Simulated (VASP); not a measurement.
# Na2HgSbBr6: convergence with the SCF threshold and plane-wave cutoff, part 2 of 5

Aim: find how far the SCF threshold and plane-wave cutoff must be pushed for Na2HgSbBr6, and what that costs. The atoms are off their equilibrium sites, so that forces can be compared too. The series runs use PBEsol, on a cell relaxed with PBE. The cell is invented: it takes the structure of a Materials Project entry for Cs2HgSbBr6 (space group 225 there), with some of its atoms replaced by other elements, volume scaled by an estimate. It may not be a known or stable phase.

VASP 6.6.1, plane waves and PAW; the level of theory is named at each step.

Still holding for the runs below: This run has no spin polarisation. Its electron count is odd, so without a moment it is a metal by construction. The k-mesh is coarse for a metal.

So far. Step 2 (Rough relaxation of the start cell): It ends with a largest force of 0.030 eV/Å and a pressure of 0.04 GPa. The relaxed cell has a = 11.433 Å (conventional setting).

### Step 3. Second relaxation

Level of this step: PBE; plane waves and PAW (Hg, Sb, Br, Na_pv); invented cell (VASP).

A relaxation keeps the plane waves of the cell it began with, so it is repeated from the new cell, on a basis made for it.

Contents of INCAR:

```
SYSTEM = Na2HgSbBr6
PREC = Normal
ENCUT = 400
EDIFF = 1E-05
NELM = 60
ISMEAR = -1
SIGMA = 0.05
LREAL = .FALSE.
ALGO = Fast
GGA = PE
NBANDS = 46
LORBIT = 11
LWAVE = .FALSE.
LCHARG = .FALSE.
KPAR = 2
NCORE = 2
IBRION = 2
NSW = 40
ISIF = 3
EDIFFG = -0.04
```

Contents of POSCAR:

```
Na2HgSbBr6
1.0
    0.0000000000      5.7165653479      5.7165653479
    5.7165653479      0.0000000000      5.7165653479
    5.7165653479      5.7165653479      0.0000000000
Hg Sb Br Na
1 1 6 2
Direct
    0.5000000000      0.5000000000      0.5000000000
    0.0000000000      0.0000000000      0.0000000000
    0.7552069952      0.2447930048      0.2447930048
    0.2447930048      0.2447930048      0.7552069952
    0.2447930048      0.7552069952      0.7552069952
    0.2447930048      0.7552069952      0.2447930048
    0.7552069952      0.2447930048      0.7552069952
    0.7552069952      0.7552069952      0.2447930048
    0.7500000000      0.7500000000      0.7500000000
    0.2500000000      0.2500000000      0.2500000000
```

Contents of KPOINTS:

```
Automatic mesh
0
Gamma
3 3 3
0 0 0
```

Potentials, in the order of the species: Hg, Sb, Br and Na_pv (PBE family, release 64).

The run is started by

```console
mpirun -np 4 vasp_std
```

The program printed:

```text
[... set-up lines as in an earlier step ...]
 entering main loop
       N       E                     dE             d eps       ncg     rms          rms(c)
DAV:   1     0.540455305810E+03    0.54046E+03   -0.26335E+04   400   0.110E+03
DAV:   2     0.345574082577E+02   -0.50590E+03   -0.49044E+03   450   0.273E+02
DAV:   3    -0.243981886292E+02   -0.58956E+02   -0.58498E+02   440   0.104E+02
DAV:   4    -0.259025120212E+02   -0.15043E+01   -0.14969E+01   414   0.195E+01
DAV:   5    -0.259403126535E+02   -0.37801E-01   -0.37787E-01   452   0.298E+00    0.100E+01
RMM:   6    -0.246291084361E+02    0.13112E+01   -0.19633E+00   368   0.435E+00    0.643E+00
RMM:   7    -0.244576992517E+02    0.17141E+00   -0.13925E+00   369   0.316E+00    0.195E+00
RMM:   8    -0.244349955512E+02    0.22704E-01   -0.88085E-02   417   0.135E+00    0.738E-01
RMM:   9    -0.244330081834E+02    0.19874E-02   -0.32352E-02   405   0.869E-01    0.290E-01
RMM:  10    -0.244334253807E+02   -0.41720E-03   -0.11937E-02   446   0.460E-01    0.147E-01
RMM:  11    -0.244335902929E+02   -0.16491E-03   -0.30124E-03   384   0.254E-01    0.719E-02
RMM:  12    -0.244335248233E+02    0.65470E-04   -0.52675E-04   448   0.124E-01    0.275E-02
RMM:  13    -0.244335334138E+02   -0.85904E-05   -0.22837E-04   432   0.576E-02    0.123E-02
RMM:  14    -0.244335338400E+02   -0.42618E-06   -0.35055E-05   326   0.297E-02
   1 F= -.24433534E+02 E0= -.24417317E+02  d E =-.244335E+02
 curvature:   0.00 expect dE= 0.000E+00 dE for cont linesearch  0.000E+00
 trial: gam= 0.00000 g(F)=  0.222E-03 g(S)=  0.319E-04 ort = 0.000E+00 (trialstep = 0.100E+01)
 search vector abs. value=  0.254E-03
 reached required accuracy - stopping structural energy minimisation
```

Wall time 12 s (4 MPI ranks of AMD EPYC 7R43, shared host); peak memory 0.62 GiB; 44 s of CPU time.

Parts of OUTCAR (step 3):

```text
  LATTYP: Found a face centered cubic cell.
 ALAT       =    11.4331306958

The static configuration has the point symmetry O_h .

 Found      4 irreducible k-points:

   ENCUT  =  400.0 eV  29.40 Ry    5.42 a.u.  13.18 13.18 13.18*2*pi/ulx,y,z

   NELECT =      73.0000    total number of electrons

 E-fermi :   0.7736

 k-point     1 :       0.0000    0.0000    0.0000
  band No.  band energies     occupation
    ...
     32      -1.2689      2.00000
     33      -1.2689      2.00000
     34      -0.9650      2.00000
     35      -0.9650      2.00000
     36      -0.9650      2.00000
     37       2.2166      0.00000
     38       2.3430      0.00000
     39       2.3430      0.00000
     40       2.3430      0.00000
     41       2.7078      0.00000
    ...

 k-point     2 :       0.3333    0.0000    0.0000
  band No.  band energies     occupation
    ...
     33      -1.2376      2.00000
     34      -1.1312      2.00000
     35      -1.1312      2.00000
     36      -1.1077      2.00000
     37       0.5466      1.97889
     38       2.9020      0.00000
     39       3.2987      0.00000
     40       3.2988      0.00000
     41       3.4074      0.00000
     42       4.2194      0.00000
    ...

  Total        0.0469200      0.0469200      0.0469200      0.0000000      0.0000000     -0.0000000
  in kB        0.2012023      0.2012023      0.2012023      0.0000000      0.0000000     -0.0000000
  external PRESSURE =       0.2012023 kB  Pullay stress =       0.0000000 kB

  energy-cutoff  :      400.00
  volume of cell :      373.62
      direct lattice vectors                 reciprocal lattice vectors
     0.000000000  5.716565348  5.716565348    -0.087465107  0.087465107  0.087465107
     5.716565348  0.000000000  5.716565348     0.087465107 -0.087465107  0.087465107
     5.716565348  5.716565348  0.000000000     0.087465107  0.087465107 -0.087465107

 POSITION                                       TOTAL-FORCE (eV/Angst)
 -----------------------------------------------------------------------------------
      5.71657      5.71657      5.71657        -0.000000     -0.000000      0.000000
      0.00000      0.00000      0.00000        -0.000000     -0.000000      0.000000
      2.79875      5.71657      5.71657         0.027679     -0.000000      0.000000
      5.71657      5.71657      2.79875        -0.000000     -0.000000      0.027679
      8.63438      5.71657      5.71657        -0.027679     -0.000000      0.000000
      5.71657      2.79875      5.71657        -0.000000      0.027679      0.000000
      5.71657      8.63438      5.71657        -0.000000     -0.027679      0.000000
      5.71657      5.71657      8.63438        -0.000000     -0.000000     -0.027679
      8.57485      8.57485      8.57485         0.000000     -0.000000      0.000000
      2.85828      2.85828      2.85828         0.000000     -0.000000      0.000000
 -----------------------------------------------------------------------------------
    total drift:                                0.000000      0.000000      0.000000

  FREE ENERGIE OF THE ION-ELECTRON SYSTEM (eV)
  ---------------------------------------------------
  free  energy   TOTEN  =       -24.4335338400 eV

  energy  without entropy=      -24.4010995305  energy(sigma->0) =      -24.41731669

 total charge
# of ion       s       p       d       tot
------------------------------------------
    1        0.785   0.196   9.403  10.384
    2        1.336   0.841   0.063   2.240
    3        1.619   3.209   0.014   4.842
    4        1.619   3.209   0.014   4.842
    5        1.619   3.209   0.014   4.842
    6        1.619   3.209   0.014   4.842
    7        1.619   3.209   0.014   4.842
    8        1.619   3.209   0.014   4.842
    9        0.008   5.947   0.000   5.955
   10        0.008   5.947   0.000   5.955
--------------------------------------------------
tot         11.853  32.185   9.551  53.589

[... 5 parts as in an earlier step ...]

[... 4 further parts left out ...]
```

CONTCAR:

```
Na2HgSbBr6
   1.00000000000000
     0.0000000000000000    5.7165653478999996    5.7165653478999996
     5.7165653478999996    0.0000000000000000    5.7165653478999996
     5.7165653478999996    5.7165653478999996    0.0000000000000000
  Hg              Sb              Br              Na
     1     1     6     2
Direct
     0.5000000000000000    0.5000000000000000    0.5000000000000000
     0.0000000000000000    0.0000000000000000    0.0000000000000000
     0.7552069951999982    0.2447930048000018    0.2447930048000018
     0.2447930048000018    0.2447930048000018    0.7552069951999982
     0.2447930048000018    0.7552069951999982    0.7552069951999982
     0.2447930048000018    0.7552069951999982    0.2447930048000018
     0.7552069951999982    0.2447930048000018    0.7552069951999982
     0.7552069951999982    0.7552069951999982    0.2447930048000018
     0.7500000000000000    0.7500000000000000    0.7500000000000000
     0.2500000000000000    0.2500000000000000    0.2500000000000000
```

Little changed from the start: no atom moved by 0.005 Å and no cell edge by 0.1 %.

This step gave:

```yaml
free_energy_toten: -24.43 eV
energy_at_zero_smearing: -24.42 eV
fermi_energy: 0.7736 eV
pressure: 0.02012 GPa
scf_cycles_over_all_ionic_steps: 14
```

It ends with a largest force of 0.028 eV/Å and a pressure of 0.02 GPa. The volume moved by under 0.01 %: the run met its threshold at the first step.

### Step 4. SCF threshold: EDIFF = 0.01

This step: PBEsol; plane waves and PAW (Hg, Sb, Br, Na_pv); invented cell (VASP 6.6.1).

EDIFF stops the electronic loop; forces need it tighter than energies do. PBEsol restores the gradient expansion of exchange and is tuned for the cells of solids.

Contents of INCAR:

```
SYSTEM = Na2HgSbBr6
PREC = Accurate
ENCUT = 400
EDIFF = 0.01
NELM = 100
ISMEAR = -1
SIGMA = 0.05
LREAL = .FALSE.
ALGO = Normal
GGA = PS
NBANDS = 46
LORBIT = 11
LWAVE = .FALSE.
LCHARG = .FALSE.
KPAR = 4
ISIF = 2
```

Contents of POSCAR:

```
Na2HgSbBr6
1.0
    0.0000000000      5.7165653479      5.7165653479
    5.7165653479      0.0000000000      5.7165653479
    5.7165653479      5.7165653479      0.0000000000
Hg Sb Br Na
1 1 6 2
Direct
    0.4972530000      0.5037360000      0.4994920000
    0.0056920000     -0.0070980000      0.0057850000
    0.7514780000      0.2467890000      0.2446980000
    0.2486050000      0.2443130000      0.7547410000
    0.2438450000      0.7513770000      0.7548550000
    0.2457120000      0.7583100000      0.2408920000
    0.7581910000      0.2381250000      0.7566080000
    0.7515100000      0.7516310000      0.2518470000
    0.7543440000      0.7449200000      0.7531220000
    0.2476620000      0.2475840000      0.2519960000
```

Contents of KPOINTS:

```
Automatic mesh
0
Gamma
4 4 4
0 0 0
```

The structure was displaced a little from the last result, to break its symmetry.

The run is started by

```console
mpirun -np 4 vasp_std
```

The program printed:

```text
[banner, memory and clock lines left out]
running    4 mpi-ranks, on    1 nodes
 distrk:  each k-point on    1 cores,    4 groups
 distr:  one band on    1 cores,    1 groups

 POSCAR found type information on POSCAR HgSbBrNa
 POSCAR found :  4 types and      10 ions
|                                                                             |
|               ----> ADVICE to this user running VASP <----                  |
|                                                                             |
|     You enforced a specific xc type in the INCAR file but a different       |
|     [... a line on the potential file left out ...]
|     I HOPE YOU KNOW WHAT YOU ARE DOING!                                     |
|                                                                             |

 LDA part: xc-table for (Slater+PW92), standard interpolation
 POSCAR, INCAR and KPOINTS ok, starting setup
 FFT: planning ... GRIDC
 FFT: planning ... GRID_SOFT
 FFT: planning ... GRID
 WAVECAR not read
 entering main loop
       N       E                     dE             d eps       ncg     rms          rms(c)
DAV:   1     0.542164018819E+03    0.54216E+03   -0.26463E+04  3520   0.111E+03
DAV:   2     0.338711643605E+02   -0.50829E+03   -0.49303E+03  4130   0.275E+02
DAV:   3    -0.259573468843E+02   -0.59829E+02   -0.59216E+02  3896   0.104E+02
DAV:   4    -0.277384911902E+02   -0.17811E+01   -0.17676E+01  3876   0.209E+01
DAV:   5    -0.277839460294E+02   -0.45455E-01   -0.45413E-01  4026   0.322E+00    0.105E+01
DAV:   6    -0.265583328911E+02    0.12256E+01   -0.18776E+00  4274   0.875E+00    0.669E+00
DAV:   7    -0.264046468082E+02    0.15369E+00   -0.10302E+00  3908   0.397E+00    0.243E+00
DAV:   8    -0.263892921049E+02    0.15355E-01   -0.17726E-01  3588   0.254E+00    0.838E-01
DAV:   9    -0.263862711113E+02    0.30210E-02   -0.33848E-02  3148   0.129E+00
   1 F= -.26386271E+02 E0= -.26370907E+02  d E =-.307277E-01
```

It took 1.8 min on 4 MPI ranks; peak memory 2.5 GiB; 7 min of CPU time.

From OUTCAR (step 4):

```text
 Subroutine GETGRP returns: Found  1 space group operations
 (whereof  1 operations were pure point group operations)

The static configuration has the point symmetry C_1 .

 Found     36 irreducible k-points:

   k-points           NKPTS =     36   k-points in BZ     NKDIM =     36   number of bands    NBANDS=     46

   dimension x,y,z NGX =    54 NGY =   54 NGZ =   54
   dimension x,y,z NGXF=   108 NGYF=  108 NGZF=  108

   NELECT =      73.0000    total number of electrons

 E-fermi :   0.6521

 k-point     1 :       0.0000    0.0000    0.0000
  band No.  band energies     occupation
    ...
     32      -1.3508      2.00000
     33      -1.3485      2.00000
     34      -1.0558      2.00000
     35      -1.0344      2.00000
     36      -1.0302      2.00000
     37       1.9931      0.00000
     38       2.0357      0.00000
     39       2.1143      0.00000
     40       2.2021      0.00000
     41       2.5723      0.00000
    ...

 k-point     2 :       0.2500    0.0000    0.0000
  band No.  band energies     occupation
    ...
     32      -1.5138      2.00000
     33      -1.5009      2.00000
     34      -1.1615      2.00000
     35      -1.1388      2.00000
     36      -1.1192      2.00000
     37       0.8009      0.09716
     38       2.5789      0.00000
     39       2.6550      0.00000
     40       2.7781      0.00000
     41       3.2692      0.00000
    ...

  Total       -2.3896743     -1.4190702     -2.6444403     -0.0024743     -0.0362011      0.0048388
  in kB      -10.2474021     -6.0852575    -11.3398899     -0.0106102     -0.1552378      0.0207498
  external PRESSURE =      -9.2241831 kB  Pullay stress =       0.0000000 kB

 POSITION                                       TOTAL-FORCE (eV/Angst)
 -----------------------------------------------------------------------------------
      5.73502      5.69796      5.72222        -0.074156      0.159844     -0.047165
      5.70906      0.06561      5.70853         0.048394     -0.464747      0.012269
      2.80962      5.69471      5.70666        -0.108620      0.020604      0.016803
      5.71116      5.73569      2.81780         0.002210     -0.002632     -0.147655
      8.61047      5.70913      5.68925         0.144585      0.022862     -0.012149
      5.71200      2.78170      5.73956         0.005546      0.153506     -0.006747
      5.68646      8.65945      5.69551        -0.006064      0.059182      0.005736
      5.73645      5.73576      8.59280        -0.012243      0.028309      0.184437
      8.56365      8.61753      8.57064         0.006740      0.020344      0.004792
      2.85588      2.85633      2.83111        -0.006392      0.002727     -0.010320
 -----------------------------------------------------------------------------------
    total drift:                                0.000469      0.002604      0.001118

  FREE ENERGIE OF THE ION-ELECTRON SYSTEM (eV)
  ---------------------------------------------------
  free  energy   TOTEN  =       -26.3862711113 eV

  energy  without entropy=      -26.3555434337  energy(sigma->0) =      -26.37090727

 total charge
# of ion       s       p       d       tot
------------------------------------------
    1        0.798   0.202   9.393  10.393
    2        1.326   0.852   0.064   2.242
    3        1.612   3.185   0.014   4.811
    4        1.612   3.184   0.014   4.810
    5        1.612   3.187   0.014   4.813
    6        1.613   3.195   0.016   4.824
    7        1.610   3.191   0.012   4.813
    8        1.612   3.184   0.014   4.811
    9        0.008   5.951   0.000   5.959
   10        0.008   5.951   0.000   5.958
--------------------------------------------------
tot         11.812  32.080   9.541  53.434

[... 3 parts as in an earlier step ...]

[... 7 further parts left out ...]
```

The PAW data sets were made with PBE, which is usual practice but a small mismatch for other functionals.

Numbers from this step:

| Property | Result |
| --- | --- |
| SCF cycles | 9 |
| irreducible k-points | 36 |
| symmetry operations | 1 |
| free energy (TOTEN) | -26.39 eV |
| energy at zero smearing | -26.37 eV |
| Fermi energy | 0.6521 eV |
| pressure | -0.9224 GPa |

The series starts at -2.6371 eV an atom and -0.92 GPa, after 9 cycles in 1.8 min.

### Step 5. SCF threshold: EDIFF = 0.001

INCAR, as its differences from that of step 4:

```diff
@@ -3,3 +3,3 @@
 ENCUT = 400
-EDIFF = 0.01
+EDIFF = 0.001
 NELM = 100
```

POSCAR is that of step 4.

KPOINTS is that of step 4.

The run is started by

```console
mpirun -np 4 vasp_std
```

The program printed:

```text
[banner, memory and clock lines left out]
running    4 mpi-ranks, on    1 nodes
[...]
[... a notice as in an earlier step ...]

 LDA part: xc-table for (Slater+PW92), standard interpolation
 POSCAR, INCAR and KPOINTS ok, starting setup
[...]
entering main loop
       N       E                     dE             d eps       ncg     rms          rms(c)
[... 8 cycles as in an earlier step ...]
DAV:   9    -0.263863779439E+02    0.29142E-02   -0.34916E-02  3684   0.129E+00    0.351E-01
DAV:  10    -0.263855626910E+02    0.81525E-03   -0.71896E-03  3240   0.523E-01
   1 F= -.26385563E+02 E0= -.26370161E+02  d E =-.308040E-01
```

Wall time 2.1 min (4 MPI ranks); peak memory 2.4 GiB; 8.3 min of CPU time.

Parts of OUTCAR (step 5):

```text
  Total       -2.7005016     -1.7263286     -2.9559245     -0.0025431     -0.0357042      0.0047819
  in kB      -11.5802921     -7.4028430    -12.6755963     -0.0109055     -0.1531066      0.0205056
  external PRESSURE =     -10.5529105 kB  Pullay stress =       0.0000000 kB

 POSITION                                       TOTAL-FORCE (eV/Angst)
 -----------------------------------------------------------------------------------
      5.73502      5.69796      5.72222        -0.074145      0.159932     -0.047213
      5.70906      0.06561      5.70853         0.048544     -0.466338      0.012365
      2.80962      5.69471      5.70666        -0.122372      0.021392      0.017408
      5.71116      5.73569      2.81780         0.002662     -0.002232     -0.160994
      8.61047      5.70913      5.68925         0.157318      0.023675     -0.012566
      5.71200      2.78170      5.73956         0.005837      0.140341     -0.007044
      5.68646      8.65945      5.69551        -0.006126      0.070856      0.006359
      5.73645      5.73576      8.59280        -0.012207      0.029811      0.197024
      8.56365      8.61753      8.57064         0.006638      0.019890      0.004615
      2.85588      2.85633      2.83111        -0.006147      0.002673     -0.009953
 -----------------------------------------------------------------------------------
    total drift:                               -0.000597      0.002717      0.000411

  FREE ENERGIE OF THE ION-ELECTRON SYSTEM (eV)
  ---------------------------------------------------
  free  energy   TOTEN  =       -26.3855626910 eV

  energy  without entropy=      -26.3547587317  energy(sigma->0) =      -26.37016071

[... 2 parts as in an earlier step ...]

[... 1 further part left out ...]
[key lines of the parts left out:]
E-fermi :   0.6875
```

Against the run before the energy moves by +0.07 meV an atom and the pressure by -0.13 GPa, after 10 cycles in 2.1 min.

[end of part 2 of 5]

[Lines on the potential files, build, host, timing and source positions are cut from VASP's logs without a mark.]

[Logs are printed without paths, hosts, clocks, repeated set-up lines and the standing remarks that a program may print on its own settings, such as how far it seeks lower states.]

[Hosts, paths, dates, database ids (printed as entryN), source tags and the programs' standing remarks are cut or masked in the printed files.]

[A measured line is paired with the nearest computed mode of its activity, which favours agreement.]

[In band tables of VASP the shares of atoms and orbitals are scaled to a sum of 1 inside the atoms' spheres.]
